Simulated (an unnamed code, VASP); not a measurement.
**AlP: VASP beside the unnamed code**

Wanted: the spread between two codes on one cell, functional and k mesh. The cell is taken from a series of VASP runs on this material, whose earlier steps may have relaxed, scaled or displaced it; both programs get it as it stands.

Main program and level: unnamed code; plane waves, with VASP 6.6.1 beside it; relaxation of cell and atoms at LDA.

**1. The structure**

The structure is cubic, space group F-43m (No. 216). Conventional cell: a = 5.435 Å, b = 5.435 Å, c = 5.435 Å, α = 90.00°, β = 90.00°, γ = 90.00°. P has 4 Al at 2.35 Å nearest. Nearest to Al lie 4 P at 2.35 Å. Farther neighbours are not listed.

**2. VASP: relaxation of cell and atoms, LDA**

The relaxed volume is the usual yardstick between codes: its relative difference is about their pressure difference at one cell divided by the bulk modulus.

Lines of VASP's logs that name or quote its potential files are left out.

INCAR

```
SYSTEM = AlP
PREC = Accurate
ENCUT = 450
EDIFF = 1E-06
NELM = 100
ISMEAR = 0
SIGMA = 0.03
LREAL = .FALSE.
ALGO = Normal
GGA = CA
NBANDS = 10
LORBIT = 11
LWAVE = .FALSE.
LCHARG = .FALSE.
KPAR = 8
IBRION = 2
NSW = 50
ISIF = 3
EDIFFG = -0.006
```

POSCAR

```
AlP
1.0
    0.0000000000      2.7175219573      2.7175219573
    2.7175219573      0.0000000000      2.7175219573
    2.7175219573      2.7175219573      0.0000000000
P Al
1 1
Direct
    0.2500000000      0.2500000000      0.2500000000
    0.0000000000      0.0000000000      0.0000000000
```

KPOINTS

```
Automatic mesh
0
Gamma
8 8 8
0 0 0
```

The projector-augmented-wave data sets are P and Al (LDA family, release 64).

Command:

```bash
$ mpirun -np 8 vasp_std
```

Numbers of over 12 decimals in the logs are rounded to 6 here.

The program printed:

```text
[banner, memory and clock lines left out]
running    8 mpi-ranks, on    1 nodes
 distrk:  each k-point on    1 cores,    8 groups
 distr:  one band on    1 cores,    1 groups

 POSCAR found type information on POSCAR P Al
 POSCAR found :  2 types and       2 ions
|                                                                             |
|           W    W    AA    RRRRR   N    N  II  N    N   GGGG   !!!           |
|           W    W   A  A   R    R  NN   N  II  NN   N  G    G  !!!           |
|           W    W  A    A  R    R  N N  N  II  N N  N  G       !!!           |
|           W WW W  AAAAAA  RRRRR   N  N N  II  N  N N  G  GGG   !            |
|           WW  WW  A    A  R   R   N   NN  II  N   NN  G    G                |
|           W    W  A    A  R    R  N    N  II  N    N   GGGG   !!!           |
|                                                                             |
|     For optimal performance we recommend to set                             |
|       NCORE = 2 up to number-of-cores-per-socket                            |
|     NCORE specifies how many cores store one orbital (NPAR=cpu/NCORE).      |
|     This setting can greatly improve the performance of VASP for DFT.       |
|     The default, NCORE=1 might be grossly inefficient on modern             |
|     multi-core architectures or massively parallel machines. Do your        |
|     Unfortunately you need to use the default for GW and RPA                |
|     calculations (for HF NCORE is supported but not extensively tested      |
|     yet).                                                                   |
|                                                                             |

 LDA part: xc-table for (Slater(with rela. corr.)+CA(PZ))
 , standard interpolation
 POSCAR, INCAR and KPOINTS ok, starting setup
 FFT: planning ... GRIDC
 FFT: planning ... GRID_SOFT
 FFT: planning ... GRID
 WAVECAR not read
 entering main loop
       N       E                     dE             d eps       ncg     rms          rms(c)
DAV:   1     0.935932016971E+01    0.93593E+01   -0.29064E+03   588   0.541E+02
DAV:   2    -0.110670153553E+02   -0.20426E+02   -0.19728E+02   804   0.883E+01
DAV:   3    -0.118437129201E+02   -0.77670E+00   -0.77561E+00   736   0.173E+01
DAV:   4    -0.118494667626E+02   -0.57538E-02   -0.57532E-02   748   0.180E+00
DAV:   5    -0.118495172503E+02   -0.50488E-04   -0.50487E-04   698   0.147E-01    0.470E+00
DAV:   6    -0.114832108567E+02    0.36631E+00   -0.73018E-01   644   0.337E+00    0.293E+00
DAV:   7    -0.114174386953E+02    0.65772E-01   -0.23290E-01   728   0.204E+00    0.146E+00
DAV:   8    -0.114123686550E+02    0.50700E-02   -0.17803E-02   626   0.660E-01    0.186E-01
DAV:   9    -0.114122070499E+02    0.16161E-03   -0.11867E-03   632   0.185E-01    0.574E-02
DAV:  10    -0.114122205442E+02   -0.13494E-04   -0.41903E-05   680   0.365E-02    0.171E-02
DAV:  11    -0.114122225614E+02   -0.20172E-05   -0.45106E-06   668   0.122E-02    0.130E-02
DAV:  12    -0.114122223286E+02    0.23274E-06   -0.14457E-06   342   0.528E-03
   1 F= -.11412222E+02 E0= -.11412222E+02  d E =-.114122E+02
 curvature:   0.00 expect dE= 0.000E+00 dE for cont linesearch  0.000E+00
 trial: gam= 0.00000 g(F)=  0.335E-49 g(S)=  0.472E-07 ort = 0.000E+00 (trialstep = 0.100E+01)
 search vector abs. value=  0.473E-07
 reached required accuracy - stopping structural energy minimisation
```

From OUTCAR (step 2):

```text
ion  position               nearest neighbor table
   1  0.250  0.250  0.250-   2 2.35   2 2.35   2 2.35   2 2.35
   2  0.000  0.000  0.000-   1 2.35   1 2.35   1 2.35   1 2.35

  LATTYP: Found a face centered cubic cell.
 ALAT       =     5.4350439146

 Subroutine GETGRP returns: Found 24 space group operations
 (whereof 24 operations were pure point group operations)

The static configuration has the point symmetry T_d .

 Found     29 irreducible k-points:

   k-points           NKPTS =     29   k-points in BZ     NKDIM =     29   number of bands    NBANDS=     10

   dimension x,y,z NGX =    28 NGY =   28 NGZ =   28
   dimension x,y,z NGXF=    56 NGYF=   56 NGZF=   56

   ENCUT  =  450.0 eV  33.07 Ry    5.75 a.u.   6.65  6.65  6.65*2*pi/ulx,y,z

   NELECT =       8.0000    total number of electrons

 k-points in reciprocal lattice and weights: Automatic mesh
   0.00000000  0.00000000  0.00000000       0.002
   0.12500000  0.00000000  0.00000000       0.016
   0.25000000  0.00000000  0.00000000       0.016
   0.37500000  0.00000000  0.00000000       0.016
   0.50000000  0.00000000  0.00000000       0.008
   0.12500000  0.12500000  0.00000000       0.012
   0.25000000  0.12500000  0.00000000       0.047
   0.37500000  0.12500000  0.00000000       0.047
   0.50000000  0.12500000  0.00000000       0.047
[...]
-0.37500000  0.50000000  0.12500000       0.023
  -0.25000000  0.50000000  0.25000000       0.012

 average (electrostatic) potential at core
       1 -83.6257       2 -73.1282

 E-fermi :   4.7558

 k-point     1 :       0.0000    0.0000    0.0000
  band No.  band energies     occupation
      1      -7.0070      2.00000
      2       4.5777      2.00000
      3       4.5777      2.00000
      4       4.5777      2.00000
      5       7.8137      0.00000
      6       9.0690      0.00000
      7       9.0690      0.00000
      8       9.0690      0.00000
      9      13.4059      0.00000
    ...

 k-point     2 :       0.1250    0.0000    0.0000
  band No.  band energies     occupation
      1      -6.8309      2.00000
      2       3.3264      2.00000
      3       4.4257      2.00000
      4       4.4257      2.00000
      5       8.2194      0.00000
      6       9.3569      0.00000
      7       9.3569      0.00000
      8       9.6075      0.00000
      9      12.8890      0.00000
    ...

 k-point     3 :       0.2500    0.0000    0.0000
  band No.  band energies     occupation
      1      -6.3340      2.00000
      2       1.3428      2.00000
      3       4.1259      2.00000
      4       4.1259      2.00000
      5       7.8168      0.00000
      6       9.6608      0.00000
      7       9.6608      0.00000
      8      11.4473      0.00000
      9      12.8570      0.00000
    ...

  Total       -0.0008079     -0.0008079     -0.0008079      0.0000000      0.0000000      0.0000000
  in kB       -0.0322509     -0.0322509     -0.0322509      0.0000000      0.0000000      0.0000000
  external PRESSURE =      -0.0322509 kB  Pullay stress =       0.0000000 kB

  energy-cutoff  :      450.00
  volume of cell :       40.14
      direct lattice vectors                 reciprocal lattice vectors
     0.000000000  2.717521957  2.717521957    -0.183991154  0.183991154  0.183991154
     2.717521957  0.000000000  2.717521957     0.183991154 -0.183991154  0.183991154
     2.717521957  2.717521957  0.000000000     0.183991154  0.183991154 -0.183991154

 POSITION                                       TOTAL-FORCE (eV/Angst)
 -----------------------------------------------------------------------------------
      1.35876      1.35876      1.35876        -0.000000     -0.000000     -0.000000
      0.00000      0.00000      0.00000         0.000000      0.000000      0.000000
 -----------------------------------------------------------------------------------
    total drift:                               -0.000000     -0.000000     -0.000000

  FREE ENERGIE OF THE ION-ELECTRON SYSTEM (eV)
  ---------------------------------------------------
  free  energy   TOTEN  =       -11.4122223286 eV

  energy  without entropy=      -11.4122223286  energy(sigma->0) =      -11.41222233

 reached required accuracy - stopping structural energy minimisation

 total charge
# of ion       s       p       d       tot
------------------------------------------
    1        1.015   1.603   0.000   2.617
    2        0.404   0.399   0.000   0.803
--------------------------------------------------
tot          1.419   2.001   0.000   3.420

[... 3 further parts left out ...]
```

CONTCAR:

```
AlP
   1.00000000000000
     0.0000000000000000    2.7175219572999998    2.7175219572999998
     2.7175219572999998    0.0000000000000000    2.7175219572999998
     2.7175219572999998    2.7175219572999998    0.0000000000000000
  P               Al
     1     1
Direct
     0.2500000000000000    0.2500000000000000    0.2500000000000000
     0.0000000000000000    0.0000000000000000    0.0000000000000000
```

The run keeps the 24 symmetry operations of its start, so it cannot find a distortion of lower symmetry.

**3. The unnamed code: relaxation of cell and atoms, LDA**

The unnamed code runs on its default PAW (the set named soft_2) files.

The same cell, functional (in two slightly different forms), mesh and smearing now go to the unnamed code, which takes its cutoff from its data sets.

input.yaml

```yaml
crystal:
  lattice:
    - [0.0, 2.7175219573, 2.7175219573]
    - [2.7175219573, 0.0, 2.7175219573]
    - [2.7175219573, 2.7175219573, 0.0]
  atoms:
    - { symbol: P, position: [0.25, 0.25, 0.25] }
    - { symbol: Al, position: [0.0, 0.0, 0.0] }
hamiltonian:
  xc: lda
  pseudopotentials: { kind: paw }
kpoints:
  mp_grid: { grid: [8, 8, 8] }
scf:
  occupations: { method: gaussian, width: 0.03 }
relax:
  f_tol: 0.01
  max_steps: 60
  cell: { stress_tol: 0.05 }
output:
  forces: true
  stress: true
```

Command:

```bash
$ dft run input.yaml --threads 4 --pin off --max-ram 9216MiB --backend cpu --events-out ev --progress --plain --runs-dir out
```

The program printed:

```text
Engine: dft, aarch64-unknown-linux-gnu
Pseudopotentials: kind: paw
Pseudopotential: P, paw, valence charge 5, recommended cutoff 420 eV (normal), P.paw
Pseudopotential: Al, paw, valence charge 3, recommended cutoff 420 eV (normal), Al.paw
Functional definition: SPW92
  exchange = slater_x
  correlation = pw_c
Crystal: 2 atoms, lattice volume = 40.137 Å³
Basis set: ecut = 420 eV, 749 PW (Γ)
Bands: 8, of which v1, the nominal top of the filled ones, is band 4 counted from 1 (3 counted from 0)
Symmetry: 24 space group operations
Space group: F-43m (ITA 216), of the structure as read, at distance tolerance 3.4e-5 Å
k-points: 29 of 512 (time reversal used)
Non-local potential: P, projectors of the file, l = 0: 2, l = 1: 2, l = 2: 2
Non-local potential: Al, projectors of the file, l = 0: 2, l = 1: 2, l = 2: 1
PAW form: soft (Blöchl's): semilocal exchange-correlation on the pseudo side does not see the compensation charge
PAW frozen core: P, regenerated for the run's functional, and the local potential with it (the file was generated under x = pbe(κ = 0.804, μ = 0.219515), c = pbe(β = 0.066725))
PAW frozen core: Al, regenerated for the run's functional, and the local potential with it (the file was generated under x = pbe(κ = 0.804, μ = 0.219515), c = pbe(β = 0.066725))
PAW one-centre angular grid: P, 110 points (default); XC on 64 Gauss nodes
PAW one-centre angular grid: Al, 110 points (default); XC on 64 Gauss nodes
Initial density: superposition of atomic densities (neutral atoms: chi_scale 0, normalization atom), corrected by the library's trained network
Initial wavefunctions: pseudopotential atomic-orbital guess
Functional: x = slater, c = lda
SCF iter   1: F=—  HF=-1240.043631 eV  |F-HF|=—  |Δ(HF+E_count)|=         —  Δρ=4.29e-3  dr2=7.32e-3  ethr=1.77e-3  ⟨swp⟩=6.4  Hψ=2248  notcnv=0
preconditioner: auto → none  [insulator: Δε(μ)=1.385 eV  Ē_g=9.932 eV  σ=0.030 eV  W_gap=1.00  n_scr=8 (ndim 8)  ℏωp=16.6 eV  f_vac=0.000  D(μ)=0.00/eV (n_scr^D=0)  ε∞_Penn≈3.8]
SCF iter   2: F=—  HF=-1240.041528 eV  |F-HF|=—  |Δ(HF+E_count)|=   2.10e-3  Δρ=1.93e-3  dr2=8.99e-4  ethr=9.15e-5  ⟨swp⟩=2.5  Hψ=638  notcnv=0
SCF iter   3: F=—  HF=-1240.041343 eV  |F-HF|=—  |Δ(HF+E_count)|=   1.85e-4  Δρ=4.82e-4  dr2=7.97e-5  ethr=1.12e-5  ⟨swp⟩=1.8  Hψ=292  notcnv=0
SCF iter   4: F=—  HF=-1240.041331 eV  |F-HF|=—  |Δ(HF+E_count)|=   1.21e-5  Δρ=3.25e-5  dr2=3.61e-7  ethr=9.96e-7  ⟨swp⟩=2.1  Hψ=324  notcnv=0
iter 5 did not close the SCF: its close was put off for the readings that it lacked (scf_convergence_deferred on its scf_iter line)
SCF iter   5: F=-1240.041331 eV  HF=-1240.041331 eV  |F-HF|=8.04e-9  |Δ(HF+E_count)|=   9.80e-8  Δρ=7.05e-6  dr2=1.61e-8  ethr=4.51e-9  ⟨swp⟩=2.1  Hψ=360  notcnv=0
SCF iter   6: F=-1240.041331 eV  HF=-1240.041331 eV  |F-HF|=1.26e-10  |Δ(HF+E_count)|=   5.00e-9  Δρ=6.11e-7  dr2=2.39e-10  ethr=2.02e-10  ⟨swp⟩=2.5  Hψ=824  notcnv=0
SCF 1 converged in 6 iterations: F = -1240.041331 eV  dr2 = 2.39e-10
  greatest PAW one-centre occupation: 0.777 electrons in one spin orbital (limit 2), on the P atom at site 0 (counted from 0), in its partial waves of l = 0
relax step   1: F+E_penalty+E_count = -1240.04133056 eV  Δ(F+E_penalty+E_count) = +0.000e0 eV  max|allowed force component| = 1.665e-16 eV/Å  Δτ_max = 0.0000 Å  P = -0.055 GPa  Ω = 40.137 Å³  (6 SCF iters, dr2 threshold 1.00e-7 eV, accepted)
[...]
relax step   2: F+E_penalty+E_count = -1240.04133980 eV  Δ(F+E_penalty+E_count) = -9.238e-6 eV  max|allowed force component| = 5.551e-17 eV/Å  Δτ_max = 0.0000 Å  P = -0.015 GPa  Ω = 40.119 Å³  energy of the carried Pulay correction = +5.331e-6 eV  (3 SCF iters, dr2 threshold 7.57e-9 eV, accepted)
[...]
relax step   3: F+E_penalty+E_count = -1240.04133980 eV  Δ(F+E_penalty+E_count) = -3.911e-10 eV  max|allowed force component| = 4.163e-17 eV/Å  Δτ_max = 0.0000 Å  P = -0.015 GPa  Ω = 40.119 Å³  stress off target by 1.48e-2 GPa  SCF on the basis re-selected at this cell (its energy is not comparable with the rows above)  (4 SCF iters)
basis re-selected at this cell: Δ(F+E_penalty+E_count) = -3.911e-10 eV, ΔP = -0.000 GPa vs the last step (what re-selecting the basis moved, of the pressure what is left beyond the Pulay correction that the steps carried, after the strain that the cell walked since its last selection, with what the two solves' SCF thresholds leave and, on support functions, any second-order correction that the steps lacked; it is no  [...]
SCF converged after 4 iterations
Free energy (F): -1240.041340 eV
Harris-Foulkes:  -1240.041340 eV  (|F-HF|=1.36e-12)
Internal energy: -1240.041340 eV  (E = F + TS)
E sigma→0 (E₀):  -1240.041340 eV
Fermi energy:    5.712872 eV
--- Per-component energies (eV) ---
  E_band       = 4.069030
  E_kinetic    = 94.518322
  E_local      = -83.076856  (includes V_loc(G=0)·N_el)
  E_nonlocal   = 46.742450
  E_hartree    = 24.526715
  E_xc         = -100.917269
  E_vxc        = -90.669762  (∫ρ·V_xc dr)
  E_paw        = -983.600520  (= ΣΔE_a)
  E_vpaw       = -12.498552  (= ΣTr[D̂ρ^β])
  E_aug_tail   = -0.000001  (compensation charges beyond the density's cutoff)
  E_ewald      = -238.407248
  E_core_change = 0.173068  (= ΣΔE_core)
  E_smearing   = -0.000000  (= −TS)
  E_closure    = 0.000000  (closes the sum)
  Σ components = -1240.041340   (vs F -1240.041340, Δ=0.00e0)
--- Forces (eV/Å), atoms counted from 1 ---
  atom   1  P     -0.00000000     0.00000000     0.00000000
  atom   2  Al     0.00000000     0.00000000    -0.00000000
  max |Σ_I F_I| component: 1.85e-17 eV/Å
--- Stress (GPa, compression-positive) ---
       -0.014792      -0.000000      -0.000000
        0.000000      -0.014792       0.000000
        0.000000       0.000000      -0.014792
  P = ⅓ Tr σ = -0.0148 GPa (-0.148 kbar)
--- Relaxed structure (2 steps of the walk, 2 accepted, 1 SCFs on fresh bases) ---
  F+E_penalty+E_count = -1240.04133980 eV   max|allowed force component| = 4.163e-17 eV/Å   (the final SCF, on the basis selected at the relaxed cell)
  cell:  # Å, volume = 40.1194 Å³
    - [0, 2.717116, 2.717116]
    - [2.717116, 0, 2.717116]
    - [2.717116, 2.717116, 0]
  atoms:
    - { symbol: P, position: [0.25, 0.25, 0.25] }
    - { symbol: Al, position: [0, 0, 0] }
```

The job ended after 0.99 s (4 threads of Arm Neoverse V1, shared host; peak memory 0.3 GiB; 3.1 s of CPU time).

**4. Differences**

Known differences besides the potentials themselves: the two LDA forms differ slightly; both relaxations stop at a tolerance, which leaves soft axes loose, and VASP keeps its plane-wave basis; the cutoff is 420 eV in the unnamed code and 450 eV in VASP; VASP's log shows a relativistic correction to its local exchange, the unnamed code's none; the unnamed code adds a Pulay correction to the stress that steers its cell, VASP none. Total energies have different zeros and are not compared.

Both answers:

```csv
quantity,unnamed code,VASP,difference
volume (Å³),40.12,40.14,-0.04 %
"edge a after relaxation, in the typed setting (Å)",3.843,3.843,-0.02 %
```

The walks stopped with -0.01 GPa left in the unnamed code and 0.00 GPa in VASP; each walk ends within a tolerance, so the volume difference is uncertain by about these residues over the bulk modulus, most in soft cells.

**5. Results**

| Item | Value |
| --- | --- |
| difference in volume (relaxation of cell and atoms, LDA) | -0.045 % |

**Reading.** The difference in volume is -0.045 % (relaxation of cell and atoms, LDA), within the 1.2 % picked in this series as the mark of a large difference, as far as the stopping tolerances let one tell. Such differences can come from data sets, numerical settings and the points named under the comparisons, not from the functional's error against experiment.

[Lines on the potential files, build, host, timing and source positions are cut from VASP's logs without a mark.]

[Logs are printed without paths, hosts, clocks, repeated set-up lines and the standing remarks that a program may print on its own settings, such as how far it seeks lower states.]

[Hosts, paths, dates, database ids (printed as entryN), source tags and the programs' standing remarks are cut or masked in the printed files.]
